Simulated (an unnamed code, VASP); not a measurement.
# GaP: VASP beside the unnamed code, part 3 of 3

One calculation is typed for both programs; each brings its own data sets and cutoff. How far apart do they land? The cell is taken from a series of VASP runs on this material, whose earlier steps may have relaxed, scaled or displaced it; both programs get it as it stands.

VASP 6.6.1 and the unnamed code.

So far: The structure; the unnamed code: zone-centre phonons, LDA; VASP: zone-centre phonons, LDA.

### 3. VASP: zone-centre phonons, LDA (continued)

Level of this step: LDA; plane waves and PAW (Ga_d, P) (VASP).

Numbers of over 12 decimals in the logs are rounded to 6 here.

From OUTCAR (step 3):

```text
ion  position               nearest neighbor table
   1  0.333  0.667  0.000-   4 2.33   4 2.33   4 2.33   3 2.34
   2  0.667  0.333  0.500-   3 2.33   3 2.33   3 2.33   4 2.34
   3  0.333  0.667  0.374-   2 2.33   2 2.33   2 2.33   1 2.34
   4  0.667  0.333  0.874-   1 2.33   1 2.33   1 2.33   2 2.34

  LATTYP: Found a hexagonal cell.
 ALAT       =     3.7990788790
 C/A-ratio  =     1.6494673815

 Subroutine GETGRP returns: Found 12 space group operations
 (whereof  6 operations were pure point group operations)

The static configuration has the point symmetry C_3v.
 The point group associated with its full space group is C_6v.

 Found     56 irreducible k-points:

   k-points           NKPTS =     56   k-points in BZ     NKDIM =     56   number of bands    NBANDS=     24

   dimension x,y,z NGX =    28 NGY =   28 NGZ =   48
   dimension x,y,z NGXF=    56 NGYF=   56 NGZF=   96

   ENCUT  =  450.0 eV  33.07 Ry    5.75 a.u.   6.57  6.57 10.84*2*pi/ulx,y,z

   NELECT =      36.0000    total number of electrons

 k-points in reciprocal lattice and weights: Automatic mesh
   0.00000000  0.00000000  0.00000000       0.002
   0.10000000  0.00000000  0.00000000       0.010
   0.20000000  0.00000000  0.00000000       0.010
   0.30000000  0.00000000  0.00000000       0.010
   0.40000000  0.00000000  0.00000000       0.010
   0.50000000  0.00000000  0.00000000       0.005
   0.10000000  0.10000000  0.00000000       0.010
   0.20000000  0.10000000  0.00000000       0.020
   0.30000000  0.10000000  0.00000000       0.020
[...]
0.40000000  0.20000000  0.50000000       0.010
   0.30000000  0.30000000  0.50000000       0.010

 average (electrostatic) potential at core
       1 -66.2663       2 -66.2663       3 -84.3048       4 -84.3048

 POSITION                                       TOTAL-FORCE (eV/Angst)
 -----------------------------------------------------------------------------------
     -0.00000      2.19340      0.00070         0.000000      0.000000      0.001383
      1.89954      1.09670      3.13393        -0.000000     -0.000000      0.001383
     -0.00000      2.19340      2.34295         0.000000      0.000000     -0.001383
      1.89954      1.09670      5.47618        -0.000000     -0.000000     -0.001383
 -----------------------------------------------------------------------------------
    total drift:                                0.000000      0.000000      0.000046

 MACROSCOPIC STATIC DIELECTRIC TENSOR (including local field effects in DFT)
 ------------------------------------------------------
          10.146865     0.000000     0.000000
           0.000000    10.146865     0.000000
           0.000000     0.000000    10.614516
 ------------------------------------------------------

 PIEZOELECTRIC TENSOR (including local field effects)  for field in x, y, z        (C/m^2)
          XX          YY          ZZ          XY          YZ          ZX
  --------------------------------------------------------------------------------
  x    -0.00000    -0.00000     0.00000     0.00000     0.00000     0.41747
  y     0.00000    -0.00000     0.00000    -0.00000     0.41747     0.00000
  z     0.41781     0.41781    -0.90432     0.00000     0.00000     0.00000

 BORN EFFECTIVE CHARGES (including local field effects) (in |e|, cummulative output)
 ---------------------------------------------------------------------------------
 ion    1
    1     1.94177     0.00000    -0.00000
    2    -0.00000     1.94177     0.00000
    3     0.00000     0.00000     2.11218
 ion    2
    1     1.94177    -0.00000    -0.00000
    2     0.00000     1.94177    -0.00000
    3     0.00000     0.00000     2.11218
 ion    3
    1    -1.94177     0.00000     0.00000
    2    -0.00000    -1.94177     0.00000
    3     0.00000     0.00000    -2.11218
 ion    4
    1    -1.94177     0.00000     0.00000
    2     0.00000    -1.94177     0.00000
    3    -0.00000     0.00000    -2.11218

 Eigenvectors and eigenvalues of the dynamical matrix
 ----------------------------------------------------

   1 f  =   11.248682 THz    70.677555 2PiTHz  375.215654 cm-1    46.520791 meV
             X         Y         Z           dx          dy          dz
     -0.000000  2.193399  0.000704    -0.000000    0.000000   -0.102214
      1.899539  1.096700  3.133932    -0.000000    0.000000    0.102214
     -0.000000  2.193399  2.342951     0.000000   -0.000000    0.699680
      1.899539  1.096700  5.476180     0.000000   -0.000000   -0.699680

   2 f  =   10.977092 THz    68.971102 2PiTHz  366.156372 cm-1    45.397584 meV
             X         Y         Z           dx          dy          dz
     -0.000000  2.193399  0.000704    -0.000002    0.392227    0.000000
      1.899539  1.096700  3.133932    -0.000002    0.392227    0.000000
     -0.000000  2.193399  2.342951     0.000002   -0.588352   -0.000000
      1.899539  1.096700  5.476180     0.000002   -0.588352   -0.000000

   3 f  =   10.977092 THz    68.971102 2PiTHz  366.156372 cm-1    45.397584 meV
             X         Y         Z           dx          dy          dz
     -0.000000  2.193399  0.000704    -0.392227   -0.000002   -0.000000
      1.899539  1.096700  3.133932    -0.392227   -0.000002   -0.000000
     -0.000000  2.193399  2.342951     0.588352    0.000002    0.000000
      1.899539  1.096700  5.476180     0.588352    0.000002    0.000000

   4 f  =   10.860334 THz    68.237488 2PiTHz  362.261733 cm-1    44.914710 meV
             X         Y         Z           dx          dy          dz
     -0.000000  2.193399  0.000704    -0.000000   -0.000000    0.391622
      1.899539  1.096700  3.133932    -0.000000   -0.000000    0.391622
     -0.000000  2.193399  2.342951     0.000000    0.000000   -0.588755
      1.899539  1.096700  5.476180     0.000000    0.000000   -0.588755

   5 f  =   10.697309 THz    67.213173 2PiTHz  356.823812 cm-1    44.240494 meV
             X         Y         Z           dx          dy          dz
     -0.000000  2.193399  0.000704     0.000001   -0.367804    0.000000
      1.899539  1.096700  3.133932    -0.000001    0.367804    0.000000
     -0.000000  2.193399  2.342951     0.000001   -0.603921    0.000000
      1.899539  1.096700  5.476180    -0.000001    0.603921   -0.000000

   6 f  =   10.697309 THz    67.213173 2PiTHz  356.823812 cm-1    44.240494 meV
             X         Y         Z           dx          dy          dz
     -0.000000  2.193399  0.000704    -0.367804   -0.000001    0.000000
      1.899539  1.096700  3.133932     0.367804    0.000001    0.000000
     -0.000000  2.193399  2.342951    -0.603921   -0.000001   -0.000000
      1.899539  1.096700  5.476180     0.603921    0.000001   -0.000000

   7 f  =    6.969668 THz    43.791714 2PiTHz  232.483093 cm-1    28.824217 meV
             X         Y         Z           dx          dy          dz
     -0.000000  2.193399  0.000704    -0.000000    0.000000   -0.699680
      1.899539  1.096700  3.133932     0.000000   -0.000000    0.699680
     -0.000000  2.193399  2.342951    -0.000000    0.000000   -0.102214
      1.899539  1.096700  5.476180     0.000000    0.000000    0.102214

   8 f  =    2.275366 THz    14.296546 2PiTHz   75.898038 cm-1     9.410153 meV
             X         Y         Z           dx          dy          dz
     -0.000000  2.193399  0.000704    -0.000004   -0.603921    0.000000
      1.899539  1.096700  3.133932     0.000004    0.603921    0.000000
     -0.000000  2.193399  2.342951     0.000002    0.367804    0.000000
      1.899539  1.096700  5.476180    -0.000002   -0.367804    0.000000

   9 f  =    2.275366 THz    14.296546 2PiTHz   75.898038 cm-1     9.410153 meV
             X         Y         Z           dx          dy          dz
     -0.000000  2.193399  0.000704     0.603921   -0.000004   -0.000000
      1.899539  1.096700  3.133932    -0.603921    0.000004    0.000000
     -0.000000  2.193399  2.342951    -0.367804    0.000002   -0.000000
      1.899539  1.096700  5.476180     0.367804   -0.000002    0.000000

  10 f/i=    0.001046 THz     0.006571 2PiTHz    0.034884 cm-1     0.004325 meV
             X         Y         Z           dx          dy          dz
     -0.000000  2.193399  0.000704    -0.584937    0.063296   -0.000000
      1.899539  1.096700  3.133932    -0.584937    0.063296   -0.000000
     -0.000000  2.193399  2.342951    -0.389951    0.042196   -0.000000
      1.899539  1.096700  5.476180    -0.389951    0.042196   -0.000000

  11 f/i=    0.001046 THz     0.006571 2PiTHz    0.034884 cm-1     0.004325 meV
             X         Y         Z           dx          dy          dz
     -0.000000  2.193399  0.000704    -0.063296   -0.584937    0.000000
      1.899539  1.096700  3.133932    -0.063296   -0.584937    0.000000
     -0.000000  2.193399  2.342951    -0.042196   -0.389951    0.000000
      1.899539  1.096700  5.476180    -0.042196   -0.389951    0.000000

  12 f/i=    0.010122 THz     0.063596 2PiTHz    0.337622 cm-1     0.041860 meV
             X         Y         Z           dx          dy          dz
     -0.000000  2.193399  0.000704     0.000000   -0.000000   -0.588755
      1.899539  1.096700  3.133932     0.000000   -0.000000   -0.588755
     -0.000000  2.193399  2.342951     0.000000   -0.000000   -0.391622
      1.899539  1.096700  5.476180     0.000000   -0.000000   -0.391622

 MACROSCOPIC STATIC DIELECTRIC TENSOR IONIC CONTRIBUTION
 ------------------------------------------------------
           1.647468    -0.000000     0.000000
          -0.000000     1.647468    -0.000000
           0.000000    -0.000000     1.993174
 ------------------------------------------------------

 ELASTIC MODULI CONTR FROM IONIC RELAXATION (kBar)
 Direction    XX          YY          ZZ          XY          YZ          ZX
 --------------------------------------------------------------------------------
 XX        -310.8046    123.5733    164.8617     -0.0000     -0.0000     -0.0000
 YY         123.5733   -310.8046    164.8617      0.0000      0.0000      0.0000
 ZZ         164.8617    164.8617   -290.3295      0.0000     -0.0000      0.0000
 XY          -0.0000      0.0000      0.0000   -217.1889     -0.0000      0.0000
 YZ          -0.0000     -0.0000     -0.0000     -0.0000    -94.2312      0.0000
 ZX          -0.0000      0.0000      0.0000     -0.0000      0.0000   -114.9757
 --------------------------------------------------------------------------------

 PIEZOELECTRIC TENSOR IONIC CONTR  for field in x, y, z        (C/m^2)
          XX          YY          ZZ          XY          YZ          ZX
  --------------------------------------------------------------------------------
  x    -0.00000     0.00000     0.00000     0.00000     0.00000    -0.40953
  y    -0.00000     0.00000    -0.00000    -0.00000    -0.37075     0.00000
  z    -0.40646    -0.40646     0.71580    -0.00000     0.00000    -0.00000
```

The dielectric response converges more slowly with the mesh than energies do, so tensor and charges may still move on a finer one.

### 4. Side by side

Known differences besides the potentials themselves: the two LDA forms differ slightly; the cutoff is 420 eV in the unnamed code and 450 eV in VASP; VASP's log shows a relativistic correction to its local exchange, the unnamed code's none. Total energies have different zeros and are not compared.

The two programs side by side:

| quantity | unnamed code | VASP | difference |
| --- | --- | --- | --- |
| ε∞ xx | 10.27 | 10.15 | +1.18 % |
| ε∞ yy | 10.27 | 10.15 | +1.18 % |
| ε∞ zz | 10.71 | 10.61 | +0.92 % |
| Born charge of Ga1 (mean of the diagonal) (e) | 1.99 | 2.00 | -0.01 |
| Born charge of P3 (mean of the diagonal) (e) | -1.99 | -2.00 | +0.01 |
| optical mode 1 to 2 (cm⁻¹) | 75.7 | 75.9 | -0.25 % |
| optical mode 3 (cm⁻¹) | 232.4 | 232.5 | -0.04 % |
| optical mode 4 to 5 (cm⁻¹) | 356.6 | 356.8 | -0.07 % |
| optical mode 6 (cm⁻¹) | 362.3 | 362.3 | +0.01 % |
| optical mode 7 to 8 (cm⁻¹) | 365.5 | 366.2 | -0.17 % |
| optical mode 9 (cm⁻¹) | 374.0 | 375.2 | -0.33 % |

Modes are paired by rising frequency and degeneracy, not by their patterns, so a pair may still set unlike modes beside each other.

### 5. What came out

```json
{
 "r.m.s. difference of the optical zone-centre modes, each program's sorted by frequency (zone-centre phonons, LDA)": "0.53 cm⁻¹",
 "difference in ε∞ xx (zone-centre phonons, LDA)": "+1.2 %"
}
```

**Reading.** The r.m.s. difference of the optical zone-centre modes, each program's sorted by frequency is 0.53 cm⁻¹ (zone-centre phonons, LDA). Among the rows given in per cent, the largest difference of the zone-centre phonons, LDA pair is in ε∞ xx, +1.2 %; the dielectric tensor converges slowly with the mesh, which the unnamed code refines and VASP takes as typed. Such differences can come from data sets, numerical settings and the points named under the comparisons, not from the functional's error against experiment.

Measured cost of the runs behind these results (LDA, GaP, 4 atoms, k-mesh 10×10×6), on shared hosts:

| program | run | cutoff | hardware | wall time |
| --- | --- | --- | --- | --- |
| VASP | DFPT phonons and dielectric response | 450 eV | 8 MPI ranks of Intel Xeon 6975P-C (Granite Rapids) | not given |
| unnamed code | DFPT phonons | 420 eV | 4 threads of AMD EPYC 7R43 (Zen 3) | 2 min |

[Lines on the potential files, build, host, timing and source positions are cut from VASP's logs without a mark.]

[Logs are printed without paths, hosts, clocks, repeated set-up lines and the standing remarks that a program may print on its own settings, such as how far it seeks lower states.]

[Hosts, paths, dates, database ids (printed as entryN), source tags and the programs' standing remarks are cut or masked in the printed files.]
